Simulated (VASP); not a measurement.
# Ta2O5 (C2) in VASP: single point with PBEsol

Aim: the single point of Ta2O5 with PBEsol.

Program: VASP 6.6.1. These are calculated values, not measurements. Logs are shortened: lines on timing, memory, paths and dates and some standing lists are left out, and cuts for length are marked.

### 1 The cell of the first run

It takes space group C2 (No. 5, monoclinic). The conventional cell has a = 5.984 Å, b = 5.025 Å, c = 5.762 Å, α = 90.00°, β = 117.69°, γ = 90.00°. Ta (site symmetry 1) has 7 O at 1.90 to 2.32 Å within 2.5 Å. O (site symmetry 1) has 3 Ta at 1.92 to 2.30 Å and 5 O at 2.27 to 2.49 Å within 2.5 Å. Within 2.7 Å of O (site symmetry 1) lie 2 Ta at 1.90 to 1.99 Å and 6 O at 2.39 to 2.63 Å. O (site symmetry 2) has 4 Ta at 2.15 to 2.32 Å and 6 O at 2.32 to 2.56 Å within 2.8 Å.

### 2 Single point, PBEsol (strain +0.0100 x Voigt [1, -1, 0, 0, 0, 0])

INCAR reads:

```
ALGO = Normal
EDIFF = 1E-6
ENCUT = 700
GGA = PS
GGA_COMPAT = F
ISIF = 2
ISMEAR = 0
LASPH = T
LCHARG = T
LELF = T
LREAL = F
LVHAR = T
LWAVE = F
NBANDS = 37
NELM = 120
PREC = Accurate
SIGMA = 0.05
```

KPOINTS reads:

```
k-points
0
Gamma
  8 8 6
```

POSCAR reads:

```
Ta2O5
1.0
    2.9917682235     -2.5126602528      0.0166874682
    2.9917682235      2.5126602528      0.0166874682
   -2.7056007214      0.0000000000      5.0872750641
Ta O
2 5
Direct
    0.2312115468      0.1509661098      0.2922341406
    0.8490338902      0.7687884532      0.7077658594
    0.6331897694      0.2241584648      0.6514832749
    0.2412721201      0.1119475761      0.9563142977
    0.2723977143      0.7276022857      0.5000000000
    0.8880524239      0.7587278799      0.0436857023
    0.7758415352      0.3668102306      0.3485167251
```

Potentials or basis: VASP PAW PBE potentials, release 64 (Ta_sv_GW, O).

Command:

```console
> cat potpaw_PBE.64/Ta_sv_GW/POTCAR potpaw_PBE.64/O/POTCAR > POTCAR
> mpirun -np 1 vasp_std > vasp.out
```

OUTCAR:

```text
EDIFF = 1E-6
   ENCUT = 700
   GGA = PS
   ISIF = 2
   ISMEAR = 0
   LASPH = T
   LREAL = F
   NELM = 120
   PREC = Accurate

 ion  position               nearest neighbor table
   1  0.231  0.151  0.292-   4 1.90   7 1.92   6 1.99   3 2.06   5 2.15   7 2.30   5 2.32   2 3.07

   2  0.849  0.769  0.708-   6 1.90   3 1.92   4 1.99   7 2.06   5 2.15   3 2.30   5 2.32   1 3.07

   3  0.633  0.224  0.651-   2 1.92   1 2.06   2 2.30
   4  0.241  0.112  0.956-   1 1.90   2 1.99
   5  0.272  0.728  0.500-   2 2.15   1 2.15   2 2.32   1 2.32
   6  0.888  0.759  0.044-   2 1.90   1 1.99
   7  0.776  0.367  0.349-   1 1.92   2 2.06   1 2.30

  LATTYP: Found a base centered monoclinic cell.
 ALAT       =     5.9836295255
 B/A-ratio  =     0.8398448607
 C/A-ratio  =     0.9629606704
 COS(beta)  =    -0.4646274467

  Lattice vectors:

 A1 = (   2.9917682235,  -2.5126602528,   0.0166874682)
 A2 = (   2.9917682235,   2.5126602528,   0.0166874682)
 A3 = (  -2.7056007214,   0.0000000000,   5.0872750641)

Analysis of symmetry for initial positions (statically):
=====================================================================
 Subroutine PRICEL returns:
 Original cell was already a primitive cell.

 Routine SETGRP: Setting up the symmetry group for a
 base centered monoclinic supercell.

 Subroutine GETGRP returns: Found  2 space group operations
 (whereof  2 operations were pure point group operations)
 out of a pool of  4 trial point group operations.

The static configuration has the point symmetry C_2 .

Analysis of symmetry for dynamics (positions and initial velocities):
=====================================================================
 Subroutine PRICEL returns:
 Original cell was already a primitive cell.

 Routine SETGRP: Setting up the symmetry group for a
 base centered monoclinic supercell.

 Subroutine GETGRP returns: Found  2 space group operations
 (whereof  2 operations were pure point group operations)
 out of a pool of  4 trial point group operations.

The dynamic configuration has the point symmetry C_2 .

 Subroutine INISYM returns: Found  2 space group operations
 (whereof  2 operations are pure point group operations),
 and found     1 'primitive' translations

----------------------------------------------------------------------------------------

                                     Primitive cell

  volume of cell :      76.7120

  direct lattice vectors                    reciprocal lattice vectors
     2.991768223 -2.512660253  0.016687468     0.166630939 -0.198992283  0.088620486
     2.991768223  2.512660253  0.016687468     0.166630939  0.198992283  0.088620486
    -2.705600721  0.000000000  5.087275064    -0.001093178  0.000000000  0.195987495

  length of vectors
     3.906970325  3.906970325  5.761999899     0.274257888  0.274257888  0.195990544

  position of ions in fractional coordinates (direct lattice)
     0.231211547  0.150966110  0.292234141
     0.849033890  0.768788453  0.707765859
     0.633189769  0.224158465  0.651483275
     0.241272120  0.111947576  0.956314298
     0.272397714  0.727602286  0.500000000
     0.888052424  0.758727880  0.043685702
     0.775841535  0.366810231  0.348516725

  ion indices of the primitive-cell ions
   primitive index   ion index
                 1           1
                 2           2
                 3           3
                 4           4
                 5           5
                 6           6
                 7           7

----------------------------------------------------------------------------------------

 KPOINTS: k-points

Automatic generation of k-mesh.
 Grid dimensions read from file:
 generate k-points for:    8    8    6

 Generating k-lattice:

  Cartesian coordinates                     Fractional coordinates (reciprocal lattice)
     0.020828867 -0.024874035  0.011077561     0.125000000 -0.000000000  0.000000000
     0.020828867  0.024874035  0.011077561    -0.000000000  0.125000000  0.000000000
    -0.000182196  0.000000000  0.032664583     0.000000000  0.000000000  0.166666667

  Length of vectors
     0.034282236  0.034282236  0.032665091

  Shift w.r.t. Gamma in fractional coordinates (k-lattice)
     0.000000000  0.000000000  0.000000000

 Subroutine IBZKPT returns following result:
 ===========================================

 Found    114 irreducible k-points:

 Following reciprocal coordinates:
            Coordinates               Weight
  0.000000  0.000000  0.000000      1.000000
  0.125000 -0.000000 -0.000000      4.000000
  0.250000 -0.000000 -0.000000      4.000000
  0.375000 -0.000000 -0.000000      4.000000
  0.500000 -0.000000 -0.000000      2.000000
  0.125000  0.125000 -0.000000      2.000000
[... 16 lines left out ...]
  0.125000 -0.000000  0.166667      4.000000
  0.250000 -0.000000  0.166667      4.000000
 [... further k-points ...]
   k-points           NKPTS =    114   k-points in BZ     NKDIM =    114   number of bands    NBANDS=     37
   number of dos      NEDOS =    301   number of ions     NIONS =      7
   total plane-waves  NPLWV =  64800
   dimension x,y,z NGX =    36 NGY =   36 NGZ =   50
   dimension x,y,z NGXF=    72 NGYF=   72 NGZF=  100
   ions per type =               2   5
   NGX,Y,Z   is equivalent  to a cutoff of  15.32, 15.32, 14.43 a.u.
   NGXF,Y,Z  is equivalent  to a cutoff of  30.64, 30.64, 28.85 a.u.
 SYSTEM =  unknown system
   PREC   = accura    normal or accurate (medium, high low for compatibility)
   ISTART =      0    job   : 0-new  1-cont  2-samecut
   ICHARG =      2    charge: 1-file 2-atom 10-const
   ISPIN  =      1    spin polarized calculation?
   LNONCOLLINEAR =      F non collinear calculations
   LSORBIT =      F    spin-orbit coupling
   LASPH  =      T    aspherical Exc in radial PAW
   ENCUT  =  700.0 eV  51.45 Ry    7.17 a.u.   8.43  8.43 12.43*2*pi/ulx,y,z
   NELM   =    120;   NELMIN=  2; NELMDL= -5     # of ELM steps
   EDIFF  = 0.1E-05   stopping-criterion for ELM
   LREAL  =      F    real-space projection
   EDIFFG = 0.1E-04   stopping-criterion for IOM
   NSW    =      0    number of steps for IOM
   IBRION =     -1    ionic relax: 0-MD 1-quasi-New 2-CG
   NFREE  =      0    steps in history (QN), initial steepest desc. (CG)
   ISIF   =      2    stress and relaxation
   ISYM   =      2    0-nonsym 1-usesym 2-fastsym
   POTIM  = 0.5000    time-step for ionic-motion
   TEBEG  =    0.0;   TEEND  =   0.0 temperature during run
   PSTRESS=    0.0 pullay stress
   NELECT =      56.0000    total number of electrons
   NUPDOWN=      -1.0000    fix difference up-down
   EMIN   =  10.00;   EMAX   =-10.00  energy-range for DOS
   EFERMI =   0.00;   METHOD = LEGACY
   ISMEAR =     0;   SIGMA  =   0.05  broadening in eV -4-tet -1-fermi 0-gaus
   EFERMI_NEDOS =   21; number of points for ismear=-14 and -15
   IALGO  =     38    algorithm
   IMIX   =      4    mixing-type and parameters
     AMIX     =   0.40;   BMIX     =  1.00
     AMIX_MAG =   1.60;   BMIX_MAG =  1.00
  volume/ion in A,a.u.               =      10.96        73.95
  Fermi-wavevector in a.u.,A,eV,Ry     =   1.474064  2.785577 29.563626  2.172865
  Thomas-Fermi vector in A             =   2.588881
   LORBIT       =      0    0 simple, 1 ext, 2 COOP (PROOUT), +10 PAW based schemes
   GGA     = PS    functional components
   LHFCALC =     F    Hartree Fock is set to
   AEXX    =    0.0000 exact exchange contribution
   IVDW    =     0    specifies the selected vdW correction
   LEPSILON=     F    determine dielectric tensor
   LRPA    =     F    only Hartree local field effects (RPA)
 non-spin polarized calculation
 Gauss-broadening in eV      SIGMA  =   0.05
  energy-cutoff  :      700.00
  volume of cell :       76.71
 maximum number of plane-waves:      3253
 NGX is ok and might be reduce to    36
   NGX = 17   NGY = 17   NGZ = 25

 number of electron      55.9999999 magnetization

 Free energy of the ion-electron system (eV)
  ---------------------------------------------------
  ext. energy  EPLUGINS =         0.00000000
  ---------------------------------------------------
  free energy    TOTEN  =       -73.79927830 eV

  energy without entropy =      -73.79927830  energy(sigma->0) =      -73.79927830

 E-fermi :   5.9988     XC(G=0): -11.9971

 val. band max:        5.6768924948   @ k =   0.5000   0.5000   0.5000
 cond. band min:       8.0093462483   @ k =   0.5000  -0.0000  -0.0000
 fundamental gap:      2.3324537535
 Fermi energy:         5.9988123594

 k-point     1 :       0.0000    0.0000    0.0000
  band No.  band energies     occupation
      1     -62.4330      2.00000
      2     -62.4076      2.00000
      3     -29.2185      2.00000
      4     -29.0586      2.00000
      5     -28.9118      2.00000
      6     -28.8616      2.00000
[... 29 lines left out ...]
     36      12.0727      0.00000
     37      13.2383      0.00000

 k-point     2 :       0.1250   -0.0000   -0.0000
  band No.  band energies     occupation
      1     -62.4321      2.00000
      2     -62.4083      2.00000
      3     -29.2092      2.00000
      4     -29.0612      2.00000
      5     -28.9180      2.00000
      6     -28.8688      2.00000
[... 29 lines left out ...]
     36      12.1575      0.00000
     37      13.0692      0.00000

 k-point     3 :       0.2500   -0.0000   -0.0000
  band No.  band energies     occupation
      1     -62.4295      2.00000
      2     -62.4103      2.00000
      3     -29.1868      2.00000
      4     -29.0649      2.00000
      5     -28.9339      2.00000
      6     -28.8879      2.00000
[... 29 lines left out ...]
     36      12.3332      0.00000
     37      12.9576      0.00000
[... 761 lines left out ...]
 k-point    23 :       0.1250   -0.0000    0.1667
  band No.  band energies     occupation
      1     -62.4290      2.00000
      2     -62.4114      2.00000
      3     -29.1589      2.00000
      4     -29.0658      2.00000
      5     -28.9199      2.00000
      6     -28.8804      2.00000
[... 29 lines left out ...]
     36      12.2727      0.00000
     37      12.9277      0.00000

 k-point    24 :       0.2500   -0.0000    0.1667
  band No.  band energies     occupation
      1     -62.4257      2.00000
      2     -62.4143      2.00000
      3     -29.1427      2.00000
      4     -29.0553      2.00000
      5     -28.9416      2.00000
      6     -28.8991      2.00000
[... 29 lines left out ...]
     36      12.3605      0.00000
     37      12.9786      0.00000

 [... further k-points ...]
[... 5 lines left out ...]
  --------------------------------------------------------------------------------------
  -------------------------------------------------------------------------------------
  Total       -1.5666685      1.3258687     -0.0759352      0.0000000      0.0000000     -0.1003697
  in kB      -32.7208321     27.6915808     -1.5859539      0.0000000      0.0000000     -2.0962834
  external PRESSURE =      -2.2050684 kB  Pullay stress =       0.0000000 kB

 VOLUME and BASIS-vectors are now :
 -----------------------------------------------------------------------------
  energy-cutoff  :      700.00
  volume of cell :       76.71
      direct lattice vectors                 reciprocal lattice vectors
     2.991768223 -2.512660253  0.016687468     0.166630939 -0.198992283  0.088620486
     2.991768223  2.512660253  0.016687468     0.166630939  0.198992283  0.088620486
    -2.705600721  0.000000000  5.087275064    -0.001093178  0.000000000  0.195987495

 POSITION                                       TOTAL-FORCE (eV/Angst)
 -----------------------------------------------------------------------------------
      0.35272     -0.20163      1.49305         0.020077     -0.165795     -0.147703
      2.92522     -0.20163      3.62760        -0.020077     -0.165795      0.147703
      0.80233     -1.02776      3.32858        -0.030584      0.116517     -0.109849
     -1.53065     -0.32495      4.87093        -0.260631     -0.026327      0.028925
      1.63897      1.14377      2.56033         0.000000      0.151209      0.000000
      4.80859     -0.32495      0.24972         0.260631     -0.026327     -0.028925
      2.47560     -1.02776      1.79207         0.030584      0.116517      0.109849
 -----------------------------------------------------------------------------------
    total drift:                                0.000000      0.000103     -0.000000

  FREE ENERGIE OF THE ION-ELECTRON SYSTEM (eV)
  ---------------------------------------------------
  free  energy   TOTEN  =       -73.7992783023 eV

  energy  without entropy=      -73.7992783023  energy(sigma->0) =      -73.79927830
```

Wall time 8.1 min (1 thread of Intel Xeon Platinum 8259CL at 2.50GHz (Skylake/Cascade Lake), shared host); peak memory 0.54 GiB.

What came out:

```
Free energy            : -73.7993 eV
Pressure               : -0.2 GPa
Largest force          : 0.264 eV/Å
Band gap on the k mesh : 2.33 eV (least direct gap 2.78 eV)
```

Forces in eV/Å, atoms in the order of the input:
```
Ta   0.020 -0.166 -0.148
Ta  -0.020 -0.166  0.148
O   -0.031  0.117 -0.110
O   -0.261 -0.026  0.029
O    0.000  0.151  0.000
O    0.261 -0.026 -0.029
O    0.031  0.117  0.110
```

Stress tensor (GPa, compression positive):
```
-3.27  0.00 -0.21
 0.00  2.77  0.00
-0.21  0.00 -0.16
```

Caveat: the cell differs from its parent crystal (strain +0.0100 x Voigt [1, -1, 0, 0, 0, 0]); the stress differs along the axes, from -3 to 3 GPa; the PAW data sets were made with another functional, which shifts forces and pressure a little; spin-orbit coupling is left out, which moves the levels of the heavy elements.
